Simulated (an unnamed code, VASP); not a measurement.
**ZnS in two plane-wave programs**

One calculation is typed for both programs; each brings its own data sets. How far apart do they land? The cell is taken from a series of runs on this material, whose earlier steps may have relaxed, scaled, displaced or heated it; both programs get it as it stands.

Program: the unnamed code. Level of theory: plane waves, with VASP 6.6.1 beside it; PBE. Results are calculated unless marked as measured.

**1. The structure**

The structure is tetragonal, space group I-4m2 (No. 119). The conventional cell has a = 3.835 Å, b = 3.835 Å, c = 5.498 Å, α = 90.00°, β = 90.00°, γ = 90.00°. S has 4 Zn at 2.36 Å nearest. Nearest to Zn lie 4 S at 2.36 Å. Farther neighbours and most contacts between anions are not listed.

**2. VASP: zone-centre phonons, PBE**

Second derivatives magnify differences that forces hide, and they need a tight electronic threshold.

Lines of VASP's logs that name or quote its potential files are left out.

File INCAR:

```
SYSTEM = ZnS
PREC = Accurate
ENCUT = 500
EDIFF = 1E-08
NELM = 120
ISMEAR = 0
SIGMA = 0.01
LREAL = .FALSE.
ALGO = Normal
GGA = PE
NBANDS = 15
LORBIT = 11
LWAVE = .FALSE.
LCHARG = .FALSE.
ISIF = 2
IBRION = 8
LEPSILON = .TRUE.
LASPH = .TRUE.
GGA_COMPAT = .FALSE.
EFERMI = MIDGAP
KPAR = 2
```

File POSCAR:

```
ZnS
1.0
    0.0000000000      2.7119402426      2.7490491639
    2.7119402426      0.0000000000      2.7490491639
    2.7119402426      2.7119402426      0.0000000000
S Zn
1 1
Direct
    0.0000000000      0.0000000000      0.0000000000
    0.7500000000      0.7500000000      0.7500000000
```

File KPOINTS:

```
Automatic mesh
0
Gamma
12 12 12
0 0 0
```

PAW data sets: S and Zn (PBE family, release 64).

Run with:

```sh
$ mpirun -np 2 vasp_std
```

Numbers of over 12 decimals in the logs are rounded to 6 here.

Output:

```text
[banner, memory and clock lines left out]
running    2 mpi-ranks, on    1 nodes
 distrk:  each k-point on    1 cores,    2 groups
 distr:  one band on    1 cores,    1 groups

 POSCAR found type information on POSCAR S Zn
 POSCAR found :  2 types and       2 ions
 LDA part: xc-table for (Slater+PW92), standard interpolation
 POSCAR, INCAR and KPOINTS ok, starting setup
 FFT: planning ... GRIDC
 FFT: planning ... GRID_SOFT
 FFT: planning ... GRID
 WAVECAR not read
 entering main loop
       N       E                     dE             d eps       ncg     rms          rms(c)
DAV:   1     0.808788309994E+02    0.80879E+02   -0.84486E+03  4890   0.136E+03
DAV:   2    -0.200569171251E+01   -0.82885E+02   -0.77576E+02  5499   0.258E+02
DAV:   3    -0.722466005736E+01   -0.52190E+01   -0.51899E+01  6192   0.624E+01
DAV:   4    -0.727834009506E+01   -0.53680E-01   -0.53662E-01  5863   0.662E+00
DAV:   5    -0.727896344807E+01   -0.62335E-03   -0.62334E-03  6346   0.691E-01    0.656E+00
DAV:   6    -0.687058800470E+01    0.40838E+00   -0.78852E-01  7414   0.315E+01    0.513E+00
DAV:   7    -0.685199628710E+01    0.18592E-01   -0.25933E-01  5611   0.472E+00    0.265E+00
DAV:   8    -0.685134840810E+01    0.64788E-03   -0.51635E-03  6101   0.777E-01    0.710E-01
DAV:   9    -0.685163679604E+01   -0.28839E-03   -0.11899E-03  5863   0.289E-01    0.990E-02
DAV:  10    -0.685180536417E+01   -0.16857E-03   -0.18912E-04  5597   0.145E-01    0.502E-02
DAV:  11    -0.685180357133E+01    0.17928E-05   -0.33143E-05  6220   0.940E-02    0.584E-03
DAV:  12    -0.685180452886E+01   -0.95753E-06   -0.36009E-06  6317   0.226E-02    0.393E-03
DAV:  13    -0.685180456117E+01   -0.32309E-07   -0.67334E-07  5549   0.994E-03    0.202E-03
DAV:  14    -0.685180454100E+01    0.20169E-07   -0.80742E-08  6444   0.234E-03    0.101E-03
DAV:  15    -0.685180455713E+01   -0.16136E-07   -0.25692E-09  3712   0.822E-04    0.322E-04
DAV:  16    -0.685180456615E+01   -0.90113E-08   -0.21248E-09  3068   0.955E-04
   1 F= -.68518046E+01 E0= -.68518046E+01  d E =0.000000E+00
 Linear response reoptimize wavefunctions to high precision
DAV:   1    -0.685180456615E+01    0.90949E-12   -0.11258E-09  4146   0.278E-04
DAV:   2    -0.685180456616E+01   -0.12278E-10   -0.75637E-11  2767   0.742E-05
 Linear response G [H, r] |phi>, progress :
  Direction:   1
       N       E                     dE             d eps       ncg     rms
RMM:   1    -0.486069258954E+02   -0.48607E+02    0.13059E+02  8278   0.696E+01
RMM:   2    -0.491652465009E+02   -0.55832E+00   -0.93547E+00  8561   0.243E+01
RMM:   3    -0.493493150828E+02   -0.18407E+00   -0.60930E-01  9261   0.558E+00
RMM:   4    -0.493496524409E+02   -0.33736E-03   -0.13619E-02  9375   0.111E+00
RMM:   5    -0.493497734415E+02   -0.12100E-03    0.59555E-03  9623   0.255E-01
RMM:   6    -0.493506149008E+02   -0.84146E-03   -0.84380E-04  9663   0.665E-02
RMM:   7    -0.493505615496E+02    0.53351E-04   -0.18951E-04  9785   0.190E-02
RMM:   8    -0.493505660606E+02   -0.45110E-05   -0.21917E-04  9830   0.608E-03
RMM:   9    -0.493505499638E+02    0.16097E-04   -0.52718E-05  9127   0.208E-03
RMM:  10    -0.493505471060E+02    0.28578E-05    0.15924E-06  7276   0.926E-04
RMM:  11    -0.493505455401E+02    0.15659E-05    0.22199E-05  6306   0.511E-04
RMM:  12    -0.493505447729E+02    0.76725E-06    0.16220E-05  5569   0.392E-04
RMM:  13    -0.493505445777E+02    0.19524E-06    0.35024E-05  5126   0.338E-04
RMM:  14    -0.493505444980E+02    0.79669E-07    0.13451E-05  4688   0.325E-04
RMM:  15    -0.493505445418E+02   -0.43814E-07    0.48224E-05  4433   0.319E-04
RMM:  16    -0.493505441722E+02    0.36956E-06    0.13299E-05  4120   0.316E-04
 Linear response G [H, r] |phi>, progress :
  Direction:   2
       N       E                     dE             d eps       ncg     rms
RMM:   1    -0.451829908366E+02   -0.45183E+02    0.15582E+02  8168   0.701E+01
RMM:   2    -0.471522629427E+02   -0.19693E+01   -0.85101E+00  8527   0.234E+01
RMM:   3    -0.473225830427E+02   -0.17032E+00   -0.57276E-01  9158   0.530E+00
RMM:   4    -0.473205169620E+02    0.20661E-02   -0.67708E-03  9402   0.110E+00
RMM:   5    -0.473213446287E+02   -0.82767E-03    0.48223E-03  9560   0.270E-01
RMM:   6    -0.473221455815E+02   -0.80095E-03   -0.87453E-04  9625   0.721E-02
RMM:   7    -0.473220911633E+02    0.54418E-04   -0.19626E-04  9739   0.204E-02
RMM:   8    -0.473220956296E+02   -0.44663E-05   -0.22033E-04  9782   0.645E-03
RMM:   9    -0.473220787619E+02    0.16868E-04   -0.50966E-05  8985   0.219E-03
RMM:  10    -0.473220766133E+02    0.21486E-05   -0.42286E-05  7182   0.950E-04
RMM:  11    -0.473220751278E+02    0.14855E-05   -0.30307E-05  6252   0.532E-04
RMM:  12    -0.473220744267E+02    0.70112E-06   -0.26991E-05  5551   0.414E-04
RMM:  13    -0.473220742507E+02    0.17599E-06   -0.16402E-05  5120   0.362E-04
RMM:  14    -0.473220740674E+02    0.18334E-06   -0.29294E-05  4767   0.352E-04
[...]
RMM:   4    -0.577877591777E+00   -0.16333E-01   -0.19342E-02 25711   0.748E-01    0.223E-01
RMM:   5    -0.593903910441E+00   -0.16026E-01   -0.13261E-03 24828   0.226E-01    0.541E-02
RMM:   6    -0.594225971996E+00   -0.32206E-03   -0.19094E-04 26224   0.722E-02    0.262E-02
RMM:   7    -0.595541224478E+00   -0.13153E-02   -0.45925E-05 25167   0.319E-02    0.319E-03
[...]
RMM:   8    -0.601472862740E+00   -0.64088E-04   -0.12338E-06 15563   0.685E-03    0.186E-03
RMM:   9    -0.601455265113E+00    0.17598E-04   -0.30091E-07 15335   0.247E-03    0.600E-04
RMM:  10    -0.601463158726E+00   -0.78936E-05   -0.36451E-08 15866   0.537E-04    0.247E-04
RMM:  11    -0.601460563560E+00    0.25952E-05    0.10062E-08 14416   0.368E-04    0.265E-05
RMM:  12    -0.601460133992E+00    0.42957E-06    0.49000E-08 11213   0.784E-05    0.126E-05
RMM:  13    -0.601460226909E+00   -0.92917E-07    0.12022E-08  7491   0.424E-05    0.173E-06
 change of polarisation eV/A/(eV/A) component  3 :     0.335     0.025     1.110
 dielectric tensor                  component  3 :     1.500     0.110     5.967
 Linear response DOF=           4
 Linear response progress:
  Degree of freedom:   1/  4
       N       E                     dE             d eps       ncg     rms          rms(c)
RMM:   1    -0.107124942058E+00   -0.10712E+00    0.48698E-02 35889   0.218E+00
RMM:   2    -0.104780095612E+00    0.23448E-02   -0.46629E-03 22944   0.624E-01    0.158E-01
RMM:   3    -0.105233803944E+00   -0.45371E-03   -0.27913E-04 24729   0.132E-01    0.789E-02
RMM:   4    -0.105732738244E+00   -0.49893E-03   -0.51589E-05 25164   0.493E-02    0.158E-02
RMM:   5    -0.105780123763E+00   -0.47386E-04   -0.33099E-06 26120   0.134E-02    0.949E-03
RMM:   6    -0.105767051877E+00    0.13072E-04   -0.28517E-07 25492   0.379E-03    0.495E-03
RMM:   7    -0.105770887561E+00   -0.38357E-05   -0.13627E-07 24495   0.148E-03    0.365E-04
RMM:   8    -0.105770294025E+00    0.59354E-06    0.44122E-09 26518   0.367E-04    0.676E-05
RMM:   9    -0.105769671447E+00    0.62258E-06    0.62070E-09 25243   0.149E-04    0.553E-05
RMM:  10    -0.105769971368E+00   -0.29992E-06    0.38406E-09 26752   0.501E-05    0.130E-05
RMM:  11    -0.105770048297E+00   -0.76929E-07    0.57490E-09 26616   0.227E-05    0.836E-06
RMM:  12    -0.105770040680E+00    0.76173E-08    0.12581E-08 24378   0.874E-06    0.729E-07
 first order change of Fermi-energy   0.61142E-04
 force on displaced ion       1 direction 1 :  -5.315   0.000  -0.000
 Born effective charge ion    1 direction 1 :  -2.027   0.000   0.000
 Linear response progress:
  Degree of freedom:   2/  4
       N       E                     dE             d eps       ncg     rms          rms(c)
RMM:   1    -0.107020973662E+00   -0.10702E+00    0.51995E-02 20887   0.219E+00
RMM:   2    -0.104873053408E+00    0.21479E-02   -0.46295E-03 13618   0.617E-01    0.160E-01
RMM:   3    -0.105334526953E+00   -0.46147E-03   -0.27831E-04 14480   0.132E-01    0.799E-02
RMM:   4    -0.105839432354E+00   -0.50491E-03   -0.52016E-05 14765   0.498E-02    0.160E-02
RMM:   5    -0.105884695542E+00   -0.45263E-04   -0.34680E-06 15185   0.138E-02    0.950E-03
RMM:   6    -0.105871688728E+00    0.13007E-04   -0.31331E-07 14963   0.380E-03    0.510E-03
RMM:   7    -0.105875797343E+00   -0.41086E-05   -0.10989E-07 14213   0.154E-03    0.326E-04
RMM:   8    -0.105875098811E+00    0.69853E-06    0.53505E-09 15469   0.367E-04    0.725E-05
RMM:   9    -0.105874441510E+00    0.65730E-06    0.12285E-09 14695   0.154E-04    0.620E-05
RMM:  10    -0.105874755253E+00   -0.31374E-06   -0.11012E-09 15519   0.524E-05    0.132E-05
RMM:  11    -0.105874831887E+00   -0.76635E-07   -0.32587E-10 15557   0.230E-05    0.904E-06
RMM:  12    -0.105874823345E+00    0.85420E-08    0.12423E-09 14290   0.832E-06    0.687E-07
 first order change of Fermi-energy   0.43029E+00
 force on displaced ion       1 direction 3 :   0.000   0.000  -5.371
 Born effective charge ion    1 direction 3 :   0.000   0.000  -2.063
 Linear response progress:
  Degree of freedom:   3/  4
       N       E                     dE             d eps       ncg     rms          rms(c)
RMM:   1    -0.211468180889E+00   -0.21147E+00   -0.10618E-02 20144   0.204E+00
RMM:   2    -0.209756870053E+00    0.17113E-02   -0.26669E-03 22892   0.406E-01    0.108E-01
RMM:   3    -0.209464021500E+00    0.29285E-03   -0.52178E-05 27004   0.602E-02    0.642E-02
RMM:   4    -0.209046212353E+00    0.41781E-03   -0.14100E-05 26381   0.290E-02    0.282E-03
RMM:   5    -0.209033027697E+00    0.13185E-04   -0.36634E-07 27990   0.398E-03    0.163E-03
RMM:   6    -0.209032828655E+00    0.19904E-06   -0.20004E-07 26772   0.244E-03    0.353E-04
RMM:   7    -0.209032736434E+00    0.92221E-07   -0.14086E-08 28367   0.394E-04    0.110E-04
RMM:   8    -0.209032356013E+00    0.38042E-06   -0.14034E-08 27347   0.260E-04    0.412E-05
RMM:   9    -0.209032259692E+00    0.96321E-07   -0.44198E-09 28430   0.777E-05    0.642E-06
RMM:  10    -0.209032309523E+00   -0.49831E-07   -0.66190E-09 28614   0.257E-05    0.388E-06
RMM:  11    -0.209032325431E+00   -0.15908E-07   -0.66180E-09 26971   0.174E-05    0.694E-07
RMM:  12    -0.209032324817E+00    0.61376E-09   -0.63302E-09 18848   0.114E-05    0.303E-07
 first order change of Fermi-energy  -0.14407E-04
 force on displaced ion       2 direction 1 :  -5.259  -0.000  -0.000
 Born effective charge ion    2 direction 1 :   2.027   0.000   0.000
 Linear response progress:
  Degree of freedom:   4/  4
       N       E                     dE             d eps       ncg     rms          rms(c)
RMM:   1    -0.211438605341E+00   -0.21144E+00   -0.98349E-03 11879   0.204E+00
RMM:   2    -0.209832714448E+00    0.16059E-02   -0.26412E-03 13435   0.403E-01    0.110E-01
RMM:   3    -0.209539386626E+00    0.29333E-03   -0.51566E-05 15835   0.601E-02    0.650E-02
RMM:   4    -0.209125844926E+00    0.41354E-03   -0.13281E-05 15479   0.287E-02    0.302E-03
RMM:   5    -0.209111148996E+00    0.14696E-04   -0.30333E-07 16426   0.408E-03    0.164E-03
RMM:   6    -0.209111119937E+00    0.29059E-07   -0.14420E-07 15718   0.234E-03    0.367E-04
RMM:   7    -0.209111000067E+00    0.11987E-06   -0.82980E-09 16625   0.448E-04    0.121E-04
RMM:   8    -0.209110704178E+00    0.29589E-06   -0.56037E-09 16054   0.275E-04    0.478E-05
RMM:   9    -0.209110573681E+00    0.13050E-06    0.32573E-10 16544   0.818E-05    0.627E-06
RMM:  10    -0.209110616844E+00   -0.43162E-07   -0.32227E-10 16804   0.242E-05    0.369E-06
RMM:  11    -0.209110634221E+00   -0.17377E-07   -0.37395E-10 15876   0.168E-05    0.695E-07
RMM:  12    -0.209110634661E+00   -0.43997E-09   -0.53475E-10 11057   0.101E-05    0.342E-07
 first order change of Fermi-energy  -0.42957E+00
 force on displaced ion       2 direction 3 :   0.000   0.000  -5.349
 Born effective charge ion    2 direction 3 :   0.000   0.000   2.063
 Born effective charges drift removed
 Linear response finished
```

From OUTCAR (step 2):

```text
ion  position               nearest neighbor table
   1  0.000  0.000  0.000-   2 2.36   2 2.36   2 2.36   2 2.36
   2  0.750  0.750  0.750-   1 2.36   1 2.36   1 2.36   1 2.36

  LATTYP: Found a body centered tetragonal cell.
 ALAT       =     3.8352626714
 C/A-ratio  =     1.4335649990

 Subroutine GETGRP returns: Found  8 space group operations
 (whereof  8 operations were pure point group operations)

The static configuration has the point symmetry D_2d.

 Found    163 irreducible k-points:

   k-points           NKPTS =    163   k-points in BZ     NKDIM =    163   number of bands    NBANDS=     15

   dimension x,y,z NGX =    28 NGY =   28 NGZ =   28
   dimension x,y,z NGXF=    56 NGYF=   56 NGZF=   56

   ENCUT  =  500.0 eV  36.75 Ry    6.06 a.u.   7.04  7.04  6.99*2*pi/ulx,y,z

   NELECT =      18.0000    total number of electrons

 k-points in reciprocal lattice and weights: Automatic mesh
   0.00000000  0.00000000  0.00000000       0.001
   0.08333333  0.00000000  0.00000000       0.005
   0.16666667  0.00000000  0.00000000       0.005
   0.25000000  0.00000000  0.00000000       0.005
   0.33333333  0.00000000  0.00000000       0.005
   0.41666667 -0.00000000  0.00000000       0.005
   0.50000000  0.00000000  0.00000000       0.002
   0.08333333  0.08333333  0.00000000       0.001
   0.16666667  0.08333333  0.00000000       0.005
[...]
-0.33333333  0.16666667  0.50000000       0.002
  -0.25000000  0.25000000  0.50000000       0.001

 average (electrostatic) potential at core
       1 -88.7501       2 -36.4264

  Total        0.0340262      0.0340262     -0.1093454      0.0000000      0.0000000      0.0000000
  in kB        1.3481921      1.3481921     -4.3324988      0.0000000      0.0000000      0.0000000
  external PRESSURE =      -0.5453716 kB  Pullay stress =       0.0000000 kB

  energy-cutoff  :      500.00
  volume of cell :       40.44
      direct lattice vectors                 reciprocal lattice vectors
     0.000000000  2.711940243  2.749049164    -0.184369844  0.184369844  0.181881069
     2.711940243  0.000000000  2.749049164     0.184369844 -0.184369844  0.181881069
     2.711940243  2.711940243  0.000000000     0.184369844  0.184369844 -0.181881069

 POSITION                                       TOTAL-FORCE (eV/Angst)
 -----------------------------------------------------------------------------------
      0.00000      0.00000      0.00000         0.000000      0.000000      0.000000
      4.06791      4.06791      4.12357        -0.000000     -0.000000      0.000000
 -----------------------------------------------------------------------------------
    total drift:                               -0.000000     -0.000000      0.000001

 MACROSCOPIC STATIC DIELECTRIC TENSOR (including local field effects in DFT)
 ------------------------------------------------------
           5.914925     0.000000     0.000000
          -0.000000     5.914925     0.000000
           0.000000     0.000000     5.966527
 ------------------------------------------------------

 PIEZOELECTRIC TENSOR (including local field effects)  for field in x, y, z        (C/m^2)
          XX          YY          ZZ          XY          YZ          ZX
  --------------------------------------------------------------------------------
  x     0.00000     0.00000     0.00000     0.00000    -0.68887     0.00000
  y     0.00000     0.00000     0.00000     0.00000     0.00000    -0.68887
  z     0.00000     0.00000     0.00000    -0.67928     0.00000     0.00000

 BORN EFFECTIVE CHARGES (including local field effects) (in |e|, cummulative output)
 ---------------------------------------------------------------------------------
 ion    1
    1    -2.02684     0.00000     0.00000
    2     0.00000    -2.02684     0.00000
    3     0.00000     0.00000    -2.06298
 ion    2
    1     2.02684     0.00000     0.00000
    2     0.00000     2.02684     0.00000
    3     0.00000     0.00000     2.06298

 Eigenvectors and eigenvalues of the dynamical matrix
 ----------------------------------------------------

   1 f  =    7.805663 THz    49.044427 2PiTHz  260.368892 cm-1    32.281614 meV
             X         Y         Z           dx          dy          dz
      0.000000  0.000000  0.000000     0.000000    0.000000    0.819661
      4.067910  4.067910  4.123574    -0.000000   -0.000000   -0.572850

   2 f  =    7.756420 THz    48.735023 2PiTHz  258.726315 cm-1    32.077960 meV
             X         Y         Z           dx          dy          dz
      0.000000  0.000000  0.000000     0.820553   -0.000000    0.000000
      4.067910  4.067910  4.123574    -0.571571    0.000000    0.000000

   3 f  =    7.756420 THz    48.735023 2PiTHz  258.726315 cm-1    32.077960 meV
             X         Y         Z           dx          dy          dz
      0.000000  0.000000  0.000000    -0.000000   -0.820553    0.000000
      4.067910  4.067910  4.123574     0.000000    0.571571   -0.000000

   4 f/i=    0.007262 THz     0.045628 2PiTHz    0.242230 cm-1     0.030033 meV
             X         Y         Z           dx          dy          dz
      0.000000  0.000000  0.000000     0.000000    0.000000   -0.572850
      4.067910  4.067910  4.123574    -0.000000    0.000000   -0.819661

   5 f/i=    0.019308 THz     0.121316 2PiTHz    0.644047 cm-1     0.079852 meV
             X         Y         Z           dx          dy          dz
      0.000000  0.000000  0.000000     0.428219    0.378579    0.000000
      4.067910  4.067910  4.123574     0.614755    0.543491    0.000000

   6 f/i=    0.019308 THz     0.121316 2PiTHz    0.644047 cm-1     0.079852 meV
             X         Y         Z           dx          dy          dz
      0.000000  0.000000  0.000000     0.378579   -0.428219   -0.000000
      4.067910  4.067910  4.123574     0.543491   -0.614755   -0.000000

 MACROSCOPIC STATIC DIELECTRIC TENSOR IONIC CONTRIBUTION
 ------------------------------------------------------
           3.477337    -0.000000     0.000000
          -0.000000     3.477337    -0.000000
           0.000000    -0.000000     3.553116
 ------------------------------------------------------

 ELASTIC MODULI CONTR FROM IONIC RELAXATION (kBar)
 Direction    XX          YY          ZZ          XY          YZ          ZX
 --------------------------------------------------------------------------------
 XX           0.0000      0.0000      0.0000      0.0000      0.0000      0.0000
 YY           0.0000      0.0000      0.0000      0.0000      0.0000      0.0000
 ZZ           0.0000      0.0000      0.0000      0.0000      0.0000      0.0000
 XY           0.0000      0.0000      0.0000   -168.2112     -0.0000      0.0000
 YZ           0.0000      0.0000      0.0000     -0.0000   -166.6309      0.0000
 ZX           0.0000      0.0000      0.0000      0.0000      0.0000   -152.2282
 --------------------------------------------------------------------------------

 PIEZOELECTRIC TENSOR IONIC CONTR  for field in x, y, z        (C/m^2)
          XX          YY          ZZ          XY          YZ          ZX
  --------------------------------------------------------------------------------
  x     0.00000     0.00000     0.00000     0.00000     0.71626    -0.00000
  y     0.00000     0.00000     0.00000    -0.00000    -0.00000     0.68461
  z     0.00000     0.00000     0.00000     0.72745     0.00000    -0.00000
```

The dielectric response converges more slowly with the mesh than energies do, so tensor and charges may still move on a finer one.

[end of part 1 of 2]

[Lines on the potential files, build, host, timing and source positions are cut from VASP's logs without a mark.]

[Logs are printed without paths, hosts, clocks, repeated set-up lines and the standing remarks that a program may print on its own settings, such as how far it seeks lower states.]

[Hosts, paths, dates, database ids (printed as entryN), source tags and the programs' standing remarks are cut or masked in the printed files.]

[VASP runs that did not converge can be left out without a line of their own.]
